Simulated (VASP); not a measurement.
# InP (Fm-3m) in VASP: notebook, part 4 of 7

VASP 6.6.1. The steps go on from the part before.

## Step 49: Equation of state, PBEsol, 20.59 Å³/atom

INCAR reads:

```
PREC = Accurate
ENCUT = 400
EDIFF = 1E-6
ISMEAR = 0
SIGMA = 0.05
LREAL = Auto
LASPH = T
NELM = 100
ALGO = Normal
ISIF = 2
LWAVE = F
LCHARG = F
GGA = PS
ADDGRID = F
```

KPOINTS reads:

```
Automatic mesh
0
Gamma
  5 5 5
```

POSCAR reads:

```
InP
1.0
    0.0000000000      2.7408640675      2.7408640675
    2.7408640675      0.0000000000      2.7408640675
    2.7408640675      2.7408640675      0.0000000000
In P
1 1
Direct
    0.0000000000      0.0000000000      0.0000000000
    0.5000000000      0.5000000000      0.5000000000
```

Started as:

```sh
$ cat potpaw_PBE.64/In_d/POTCAR potpaw_PBE.64/P/POTCAR > POTCAR
$ mpirun -np 1 vasp_std > vasp.out
```

It took 16 s on 1 thread of Intel Xeon Platinum 8488C (Sapphire Rapids), shared host; peak memory 0.15 GiB.

These settings aren't checked as converged: the numbers below hold their error.

What came out:

- Free energy: -8.7714 eV
- Pressure: -0.9 GPa
- Band gap on the k mesh: none (metal or under the smearing width)

Caveat: the k mesh is coarse (spacing up to 0.40 Å⁻¹), so the values aren't converged; the PAW data sets were made with another functional, which shifts forces and pressure a little.

## Step 50: Equation of state, PBEsol, 21.86 Å³/atom

INCAR is that of step 49.

KPOINTS is that of step 49.

POSCAR reads:

```
InP
1.0
    0.0000000000      2.7962499810      2.7962499810
    2.7962499810      0.0000000000      2.7962499810
    2.7962499810      2.7962499810      0.0000000000
In P
1 1
Direct
    0.0000000000      0.0000000000      0.0000000000
    0.5000000000      0.5000000000      0.5000000000
```

Started as:

```sh
$ cat potpaw_PBE.64/In_d/POTCAR potpaw_PBE.64/P/POTCAR > POTCAR
$ mpirun -np 1 vasp_std > vasp.out
```

Wall time 13 s (1 thread of Intel Xeon Platinum 8488C (Sapphire Rapids), shared host); peak memory 0.15 GiB.

These settings aren't checked as converged: the numbers below hold their error.

Results:

- Free energy: -8.7230 eV
- Pressure: -5.1 GPa
- Band gap on the k mesh: none (metal or under the smearing width)

Caveat: the k mesh is coarse (spacing up to 0.39 Å⁻¹), so the values aren't converged; the PAW data sets were made with another functional, which shifts forces and pressure a little.

## Step 51: Equation of state, PBEsol, 20.59 Å³/atom

INCAR: that of step 50 with these lines changed.

```diff
@@ -2,6 +2,6 @@
 ENCUT = 400
-EDIFF = 1E-6
+EDIFF = 0.01
 ISMEAR = 0
 SIGMA = 0.05
-LREAL = Auto
+LREAL = F
 LASPH = T
```

KPOINTS is that of step 50.

POSCAR reads:

```
InP
1.0
    0.0000000000      2.7408640675      2.7408640675
    2.7408640675      0.0000000000      2.7408640675
    2.7408640675      2.7408640675      0.0000000000
In P
1 1
Direct
    0.0000000000      0.0000000000      0.0000000000
    0.5000000000      0.5000000000      0.5000000000
```

Potentials or basis: VASP PAW PBE potentials, release 64 (In_d, P).

Started as:

```sh
$ cat potpaw_PBE.64/In_d/POTCAR potpaw_PBE.64/P/POTCAR > POTCAR
$ mpirun -np 1 vasp_std > vasp.out
```

Wall time 4.7 s (1 thread of Intel Xeon Platinum 8488C (Sapphire Rapids), shared host); peak memory 0.14 GiB.

These settings aren't checked as converged: the numbers below hold their error.

What came out:

```yaml
Free_energy: -8.7708 eV
Pressure: -0.9 GPa
Band_gap_on_the_k_mesh: none (metal or under the smearing width)
```

Caveat: the k mesh is coarse (spacing up to 0.40 Å⁻¹), so the values aren't converged; the PAW data sets were made with another functional, which shifts forces and pressure a little.

## Step 52: Equation of state, PBEsol, 21.86 Å³/atom

INCAR is that of step 51.

KPOINTS is that of step 51.

POSCAR reads:

```
InP
1.0
    0.0000000000      2.7962499810      2.7962499810
    2.7962499810      0.0000000000      2.7962499810
    2.7962499810      2.7962499810      0.0000000000
In P
1 1
Direct
    0.0000000000      0.0000000000      0.0000000000
    0.5000000000      0.5000000000      0.5000000000
```

Started as:

```sh
$ cat potpaw_PBE.64/In_d/POTCAR potpaw_PBE.64/P/POTCAR > POTCAR
$ mpirun -np 1 vasp_std > vasp.out
```

Run time: 5.6 s. Hardware: 1 thread of Intel Xeon Platinum 8488C (Sapphire Rapids), shared host; peak memory 0.14 GiB.

These settings aren't checked as converged: the numbers below hold their error.

Results:

```
Free energy            : -8.7225 eV
Pressure               : -5.6 GPa
Band gap on the k mesh : none (metal or under the smearing width)
```

Caveat: the k mesh is coarse (spacing up to 0.39 Å⁻¹), so the values aren't converged; the PAW data sets were made with another functional, which shifts forces and pressure a little.

## Step 53: Equation of state, PBEsol, 20.59 Å³/atom

INCAR: that of step 52 with these lines changed.

```diff
@@ -2,3 +2,3 @@
 ENCUT = 400
-EDIFF = 0.01
+EDIFF = 0.001
 ISMEAR = 0
```

KPOINTS is that of step 52.

POSCAR reads:

```
InP
1.0
    0.0000000000      2.7408640675      2.7408640675
    2.7408640675      0.0000000000      2.7408640675
    2.7408640675      2.7408640675      0.0000000000
In P
1 1
Direct
    0.0000000000      0.0000000000      0.0000000000
    0.5000000000      0.5000000000      0.5000000000
```

Started as:

```sh
$ cat potpaw_PBE.64/In_d/POTCAR potpaw_PBE.64/P/POTCAR > POTCAR
$ mpirun -np 1 vasp_std > vasp.out
```

Wall time 7.1 s (1 thread of Intel Xeon Platinum 8488C (Sapphire Rapids), shared host); peak memory 0.14 GiB.

These settings aren't checked as converged: the numbers below hold their error.

Results:

```yaml
Free_energy: -8.7708 eV
Pressure: -0.6 GPa
Band_gap_on_the_k_mesh: none (metal or under the smearing width)
```

Caveat: the k mesh is coarse (spacing up to 0.40 Å⁻¹), so the values aren't converged; the PAW data sets were made with another functional, which shifts forces and pressure a little.

## Step 54: Equation of state, PBEsol, 21.86 Å³/atom

INCAR is that of step 53.

KPOINTS is that of step 53.

POSCAR reads:

```
InP
1.0
    0.0000000000      2.7962499810      2.7962499810
    2.7962499810      0.0000000000      2.7962499810
    2.7962499810      2.7962499810      0.0000000000
In P
1 1
Direct
    0.0000000000      0.0000000000      0.0000000000
    0.5000000000      0.5000000000      0.5000000000
```

Potentials or basis: VASP PAW PBE potentials, release 64 (In_d, P).

Started as:

```sh
$ cat potpaw_PBE.64/In_d/POTCAR potpaw_PBE.64/P/POTCAR > POTCAR
$ mpirun -np 1 vasp_std > vasp.out
```

Run time: 7.3 s. Hardware: 1 thread of Intel Xeon Platinum 8488C (Sapphire Rapids), shared host; peak memory 0.14 GiB.

These settings aren't checked as converged: the numbers below hold their error.

What came out:

```
Free energy            : -8.7225 eV
Pressure               : -4.8 GPa
Band gap on the k mesh : none (metal or under the smearing width)
```

Caveat: the k mesh is coarse (spacing up to 0.39 Å⁻¹), so the values aren't converged; the PAW data sets were made with another functional, which shifts forces and pressure a little.

## Step 55: Equation of state, PBEsol, 20.59 Å³/atom

INCAR: that of step 54 with these lines changed.

```diff
@@ -2,3 +2,3 @@
 ENCUT = 400
-EDIFF = 0.001
+EDIFF = 1E-4
 ISMEAR = 0
```

KPOINTS is that of step 54.

POSCAR reads:

```
InP
1.0
    0.0000000000      2.7408640675      2.7408640675
    2.7408640675      0.0000000000      2.7408640675
    2.7408640675      2.7408640675      0.0000000000
In P
1 1
Direct
    0.0000000000      0.0000000000      0.0000000000
    0.5000000000      0.5000000000      0.5000000000
```

Started as:

```sh
$ cat potpaw_PBE.64/In_d/POTCAR potpaw_PBE.64/P/POTCAR > POTCAR
$ mpirun -np 1 vasp_std > vasp.out
```

Run time: 6.3 s. Hardware: 1 thread of Intel Xeon Platinum 8488C (Sapphire Rapids), shared host; peak memory 0.15 GiB.

The run converged, but some of its settings lie outside the range that counts as converged, so its numbers aren't taken as properties of the crystal.

What came out:

```
Free energy            : -8.7708 eV
Pressure               : -0.7 GPa
Band gap on the k mesh : none (metal or under the smearing width)
```

Caveat: the k mesh is coarse (spacing up to 0.40 Å⁻¹), so the values aren't converged; the PAW data sets were made with another functional, which shifts forces and pressure a little.

## Step 56: Equation of state, PBEsol, 21.86 Å³/atom

INCAR is that of step 55.

KPOINTS is that of step 55.

POSCAR reads:

```
InP
1.0
    0.0000000000      2.7962499810      2.7962499810
    2.7962499810      0.0000000000      2.7962499810
    2.7962499810      2.7962499810      0.0000000000
In P
1 1
Direct
    0.0000000000      0.0000000000      0.0000000000
    0.5000000000      0.5000000000      0.5000000000
```

Started as:

```sh
$ cat potpaw_PBE.64/In_d/POTCAR potpaw_PBE.64/P/POTCAR > POTCAR
$ mpirun -np 1 vasp_std > vasp.out
```

Run time: 5.8 s. Hardware: 1 thread of Intel Xeon Platinum 8488C (Sapphire Rapids), shared host; peak memory 0.14 GiB.

The run converged, but some of its settings lie outside the range that counts as converged, so its numbers aren't taken as properties of the crystal.

Results:

```
Free energy            : -8.7225 eV
Pressure               : -4.9 GPa
Band gap on the k mesh : none (metal or under the smearing width)
```

Caveat: the k mesh is coarse (spacing up to 0.39 Å⁻¹), so the values aren't converged; the PAW data sets were made with another functional, which shifts forces and pressure a little.

## Step 57: Equation of state, PBEsol, 20.59 Å³/atom

INCAR: that of step 56 with these lines changed.

```diff
@@ -2,3 +2,3 @@
 ENCUT = 400
-EDIFF = 1E-4
+EDIFF = 1E-5
 ISMEAR = 0
```

KPOINTS is that of step 56.

POSCAR reads:

```
InP
1.0
    0.0000000000      2.7408640675      2.7408640675
    2.7408640675      0.0000000000      2.7408640675
    2.7408640675      2.7408640675      0.0000000000
In P
1 1
Direct
    0.0000000000      0.0000000000      0.0000000000
    0.5000000000      0.5000000000      0.5000000000
```

Potentials or basis: VASP PAW PBE potentials, release 64 (In_d, P).

Started as:

```sh
$ cat potpaw_PBE.64/In_d/POTCAR potpaw_PBE.64/P/POTCAR > POTCAR
$ mpirun -np 1 vasp_std > vasp.out
```

Run time: 8.3 s. Hardware: 1 thread of Intel Xeon Platinum 8488C (Sapphire Rapids), shared host; peak memory 0.15 GiB.

These settings aren't checked as converged: the numbers below hold their error.

What came out:

| Item | Value |
| --- | --- |
| Free energy | -8.7708 eV |
| Pressure | -0.6 GPa |
| Band gap on the k mesh | none (metal or under the smearing width) |

Caveat: the k mesh is coarse (spacing up to 0.40 Å⁻¹), so the values aren't converged; the PAW data sets were made with another functional, which shifts forces and pressure a little.

## Step 58: Equation of state, PBEsol, 21.86 Å³/atom

INCAR is that of step 57.

KPOINTS is that of step 57.

POSCAR reads:

```
InP
1.0
    0.0000000000      2.7962499810      2.7962499810
    2.7962499810      0.0000000000      2.7962499810
    2.7962499810      2.7962499810      0.0000000000
In P
1 1
Direct
    0.0000000000      0.0000000000      0.0000000000
    0.5000000000      0.5000000000      0.5000000000
```

Started as:

```sh
$ cat potpaw_PBE.64/In_d/POTCAR potpaw_PBE.64/P/POTCAR > POTCAR
$ mpirun -np 1 vasp_std > vasp.out
```

Wall time 5.9 s (1 thread of Intel Xeon Platinum 8488C (Sapphire Rapids), shared host); peak memory 0.15 GiB.

These settings aren't checked as converged: the numbers below hold their error.

Results:

```
Free energy            : -8.7225 eV
Pressure               : -4.9 GPa
Band gap on the k mesh : none (metal or under the smearing width)
```

Caveat: the k mesh is coarse (spacing up to 0.39 Å⁻¹), so the values aren't converged; the PAW data sets were made with another functional, which shifts forces and pressure a little.

## Step 59: Equation of state, PBEsol, 20.59 Å³/atom

INCAR: that of step 58 with these lines changed.

```diff
@@ -2,3 +2,3 @@
 ENCUT = 400
-EDIFF = 1E-5
+EDIFF = 1E-6
 ISMEAR = 0
@@ -13,2 +13,2 @@
 GGA = PS
-ADDGRID = F
+ADDGRID = T
```

KPOINTS is that of step 58.

POSCAR reads:

```
InP
1.0
    0.0000000000      2.7408640675      2.7408640675
    2.7408640675      0.0000000000      2.7408640675
    2.7408640675      2.7408640675      0.0000000000
In P
1 1
Direct
    0.0000000000      0.0000000000      0.0000000000
    0.5000000000      0.5000000000      0.5000000000
```

Started as:

```sh
$ cat potpaw_PBE.64/In_d/POTCAR potpaw_PBE.64/P/POTCAR > POTCAR
$ mpirun -np 1 vasp_std > vasp.out
```

It took 18 s on 1 thread of Intel Xeon Platinum 8488C (Sapphire Rapids), shared host; peak memory 0.22 GiB.

The run converged, but some of its settings lie outside the range that counts as converged, so its numbers aren't taken as properties of the crystal.

Results:

```yaml
Free_energy: -8.7708 eV
Pressure: -0.9 GPa
Band_gap_on_the_k_mesh: none (metal or under the smearing width)
```

Caveat: the k mesh is coarse (spacing up to 0.40 Å⁻¹), so the values aren't converged; the PAW data sets were made with another functional, which shifts forces and pressure a little.

## Step 60: Equation of state, PBEsol, 21.86 Å³/atom

INCAR is that of step 59.

KPOINTS is that of step 59.

POSCAR reads:

```
InP
1.0
    0.0000000000      2.7962499810      2.7962499810
    2.7962499810      0.0000000000      2.7962499810
    2.7962499810      2.7962499810      0.0000000000
In P
1 1
Direct
    0.0000000000      0.0000000000      0.0000000000
    0.5000000000      0.5000000000      0.5000000000
```

Potentials or basis: VASP PAW PBE potentials, release 64 (In_d, P).

Started as:

```sh
$ cat potpaw_PBE.64/In_d/POTCAR potpaw_PBE.64/P/POTCAR > POTCAR
$ mpirun -np 1 vasp_std > vasp.out
```

It took 11 s on 1 thread of Intel Xeon Platinum 8488C (Sapphire Rapids), shared host; peak memory 0.21 GiB.

These settings aren't checked as converged: the numbers below hold their error.

Results:

```
Free energy            : -8.7225 eV
Pressure               : -5.1 GPa
Band gap on the k mesh : none (metal or under the smearing width)
```

Caveat: the k mesh is coarse (spacing up to 0.39 Å⁻¹), so the values aren't converged; the PAW data sets were made with another functional, which shifts forces and pressure a little.

## Step 61: Equation of state, PBEsol, 20.59 Å³/atom

INCAR: that of step 60 with these lines changed.

```diff
@@ -6,3 +6,3 @@
 LREAL = F
-LASPH = T
+LASPH = F
 NELM = 100
@@ -13,2 +13,2 @@
 GGA = PS
-ADDGRID = T
+ADDGRID = F
```

KPOINTS is that of step 60.

POSCAR reads:

```
InP
1.0
    0.0000000000      2.7408640675      2.7408640675
    2.7408640675      0.0000000000      2.7408640675
    2.7408640675      2.7408640675      0.0000000000
In P
1 1
Direct
    0.0000000000      0.0000000000      0.0000000000
    0.5000000000      0.5000000000      0.5000000000
```

Started as:

```sh
$ cat potpaw_PBE.64/In_d/POTCAR potpaw_PBE.64/P/POTCAR > POTCAR
$ mpirun -np 1 vasp_std > vasp.out
```

It took 5.9 s on 1 thread of Intel Xeon Platinum 8488C (Sapphire Rapids), shared host; peak memory 0.14 GiB.

These settings aren't checked as converged: the numbers below hold their error.

What came out:

```
Free energy            : -8.7708 eV
Pressure               : -0.9 GPa
Band gap on the k mesh : none (metal or under the smearing width)
```

Caveat: the k mesh is coarse (spacing up to 0.40 Å⁻¹), so the values aren't converged; the PAW data sets were made with another functional, which shifts forces and pressure a little.

## Step 62: Equation of state, PBEsol, 21.86 Å³/atom

INCAR is that of step 61.

KPOINTS is that of step 61.

POSCAR reads:

```
InP
1.0
    0.0000000000      2.7962499810      2.7962499810
    2.7962499810      0.0000000000      2.7962499810
    2.7962499810      2.7962499810      0.0000000000
In P
1 1
Direct
    0.0000000000      0.0000000000      0.0000000000
    0.5000000000      0.5000000000      0.5000000000
```

Started as:

```sh
$ cat potpaw_PBE.64/In_d/POTCAR potpaw_PBE.64/P/POTCAR > POTCAR
$ mpirun -np 1 vasp_std > vasp.out
```

It took 6.9 s on 1 thread of Intel Xeon Platinum 8488C (Sapphire Rapids), shared host; peak memory 0.14 GiB.

These settings aren't checked as converged: the numbers below hold their error.

Results:

```
Free energy            : -8.7225 eV
Pressure               : -5.1 GPa
Band gap on the k mesh : none (metal or under the smearing width)
```

Caveat: the k mesh is coarse (spacing up to 0.39 Å⁻¹), so the values aren't converged; the PAW data sets were made with another functional, which shifts forces and pressure a little.

## Step 63: Equation of state, PBEsol, 20.59 Å³/atom

INCAR reads:

```
PREC = Normal
ENCUT = 400
EDIFF = 1E-4
ISMEAR = 0
SIGMA = 0.05
LREAL = Auto
LASPH = T
NELM = 100
ALGO = Normal
ISIF = 2
LWAVE = F
LCHARG = F
GGA = PS
ADDGRID = F
```

KPOINTS is that of step 62.

POSCAR reads:

```
InP
1.0
    0.0000000000      2.7408640675      2.7408640675
    2.7408640675      0.0000000000      2.7408640675
    2.7408640675      2.7408640675      0.0000000000
In P
1 1
Direct
    0.0000000000      0.0000000000      0.0000000000
    0.5000000000      0.5000000000      0.5000000000
```

Potentials or basis: VASP PAW PBE potentials, release 64 (In_d, P).

Started as:

```sh
$ cat potpaw_PBE.64/In_d/POTCAR potpaw_PBE.64/P/POTCAR > POTCAR
$ mpirun -np 1 vasp_std > vasp.out
```

Run time: 5.6 s. Hardware: 1 thread of Intel Xeon Platinum 8488C (Sapphire Rapids), shared host; peak memory 0.12 GiB.

The run converged, but some of its settings lie outside the range that counts as converged, so its numbers aren't taken as properties of the crystal.

Results:

* Free energy: -8.7718 eV
* Pressure: -0.8 GPa
* Band gap on the k mesh: none (metal or under the smearing width)

Caveat: the k mesh is coarse (spacing up to 0.40 Å⁻¹), so the values aren't converged; the PAW data sets were made with another functional, which shifts forces and pressure a little.

## Step 64: Equation of state, PBEsol, 21.86 Å³/atom

INCAR is that of step 63.

KPOINTS is that of step 63.

POSCAR reads:

```
InP
1.0
    0.0000000000      2.7962499810      2.7962499810
    2.7962499810      0.0000000000      2.7962499810
    2.7962499810      2.7962499810      0.0000000000
In P
1 1
Direct
    0.0000000000      0.0000000000      0.0000000000
    0.5000000000      0.5000000000      0.5000000000
```

Started as:

```sh
$ cat potpaw_PBE.64/In_d/POTCAR potpaw_PBE.64/P/POTCAR > POTCAR
$ mpirun -np 1 vasp_std > vasp.out
```

Run time: 5 s. Hardware: 1 thread of Intel Xeon Platinum 8488C (Sapphire Rapids), shared host; peak memory 0.11 GiB.

The run converged, but some of its settings lie outside the range that counts as converged, so its numbers aren't taken as properties of the crystal.

Results:

```
Free energy            : -8.7230 eV
Pressure               : -4.9 GPa
Band gap on the k mesh : none (metal or under the smearing width)
```

Caveat: the k mesh is coarse (spacing up to 0.39 Å⁻¹), so the values aren't converged; the PAW data sets were made with another functional, which shifts forces and pressure a little.

## Step 65: Equation of state, PBEsol, 20.59 Å³/atom

INCAR reads:

```
PREC = Accurate
ENCUT = 500
EDIFF = 1E-6
ISMEAR = 0
SIGMA = 0.05
LREAL = F
LASPH = T
NELM = 100
ALGO = Normal
ISIF = 2
LWAVE = F
LCHARG = F
GGA = PS
ADDGRID = F
```

KPOINTS is that of step 64.

POSCAR reads:

```
InP
1.0
    0.0000000000      2.7408640675      2.7408640675
    2.7408640675      0.0000000000      2.7408640675
    2.7408640675      2.7408640675      0.0000000000
In P
1 1
Direct
    0.0000000000      0.0000000000      0.0000000000
    0.5000000000      0.5000000000      0.5000000000
```

Started as:

```sh
$ cat potpaw_PBE.64/In_d/POTCAR potpaw_PBE.64/P/POTCAR > POTCAR
$ mpirun -np 1 vasp_std > vasp.out
```

It took 6.8 s on 1 thread of Intel Xeon Platinum 8488C (Sapphire Rapids), shared host; peak memory 0.14 GiB.

The run converged, but some of its settings lie outside the range that counts as converged, so its numbers aren't taken as properties of the crystal.

Results:

| Property | Result |
| --- | --- |
| Free energy | -8.7709 eV |
| Pressure | -0.9 GPa |
| Band gap on the k mesh | none (metal or under the smearing width) |

Caveat: the k mesh is coarse (spacing up to 0.40 Å⁻¹), so the values aren't converged; the PAW data sets were made with another functional, which shifts forces and pressure a little.

## Step 66: Equation of state, PBEsol, 21.86 Å³/atom

INCAR is that of step 65.

KPOINTS is that of step 65.

POSCAR reads:

```
InP
1.0
    0.0000000000      2.7962499810      2.7962499810
    2.7962499810      0.0000000000      2.7962499810
    2.7962499810      2.7962499810      0.0000000000
In P
1 1
Direct
    0.0000000000      0.0000000000      0.0000000000
    0.5000000000      0.5000000000      0.5000000000
```

Potentials or basis: VASP PAW PBE potentials, release 64 (In_d, P).

Started as:

```sh
$ cat potpaw_PBE.64/In_d/POTCAR potpaw_PBE.64/P/POTCAR > POTCAR
$ mpirun -np 1 vasp_std > vasp.out
```

Wall time 10 s (1 thread of Intel Xeon Platinum 8488C (Sapphire Rapids), shared host); peak memory 0.16 GiB.

The run converged, but some of its settings lie outside the range that counts as converged, so its numbers aren't taken as properties of the crystal.

What came out:

```yaml
Free_energy: -8.7227 eV
Pressure: -5.1 GPa
Band_gap_on_the_k_mesh: none (metal or under the smearing width)
```

Caveat: the k mesh is coarse (spacing up to 0.39 Å⁻¹), so the values aren't converged; the PAW data sets were made with another functional, which shifts forces and pressure a little.

[end of part 4 of 7]
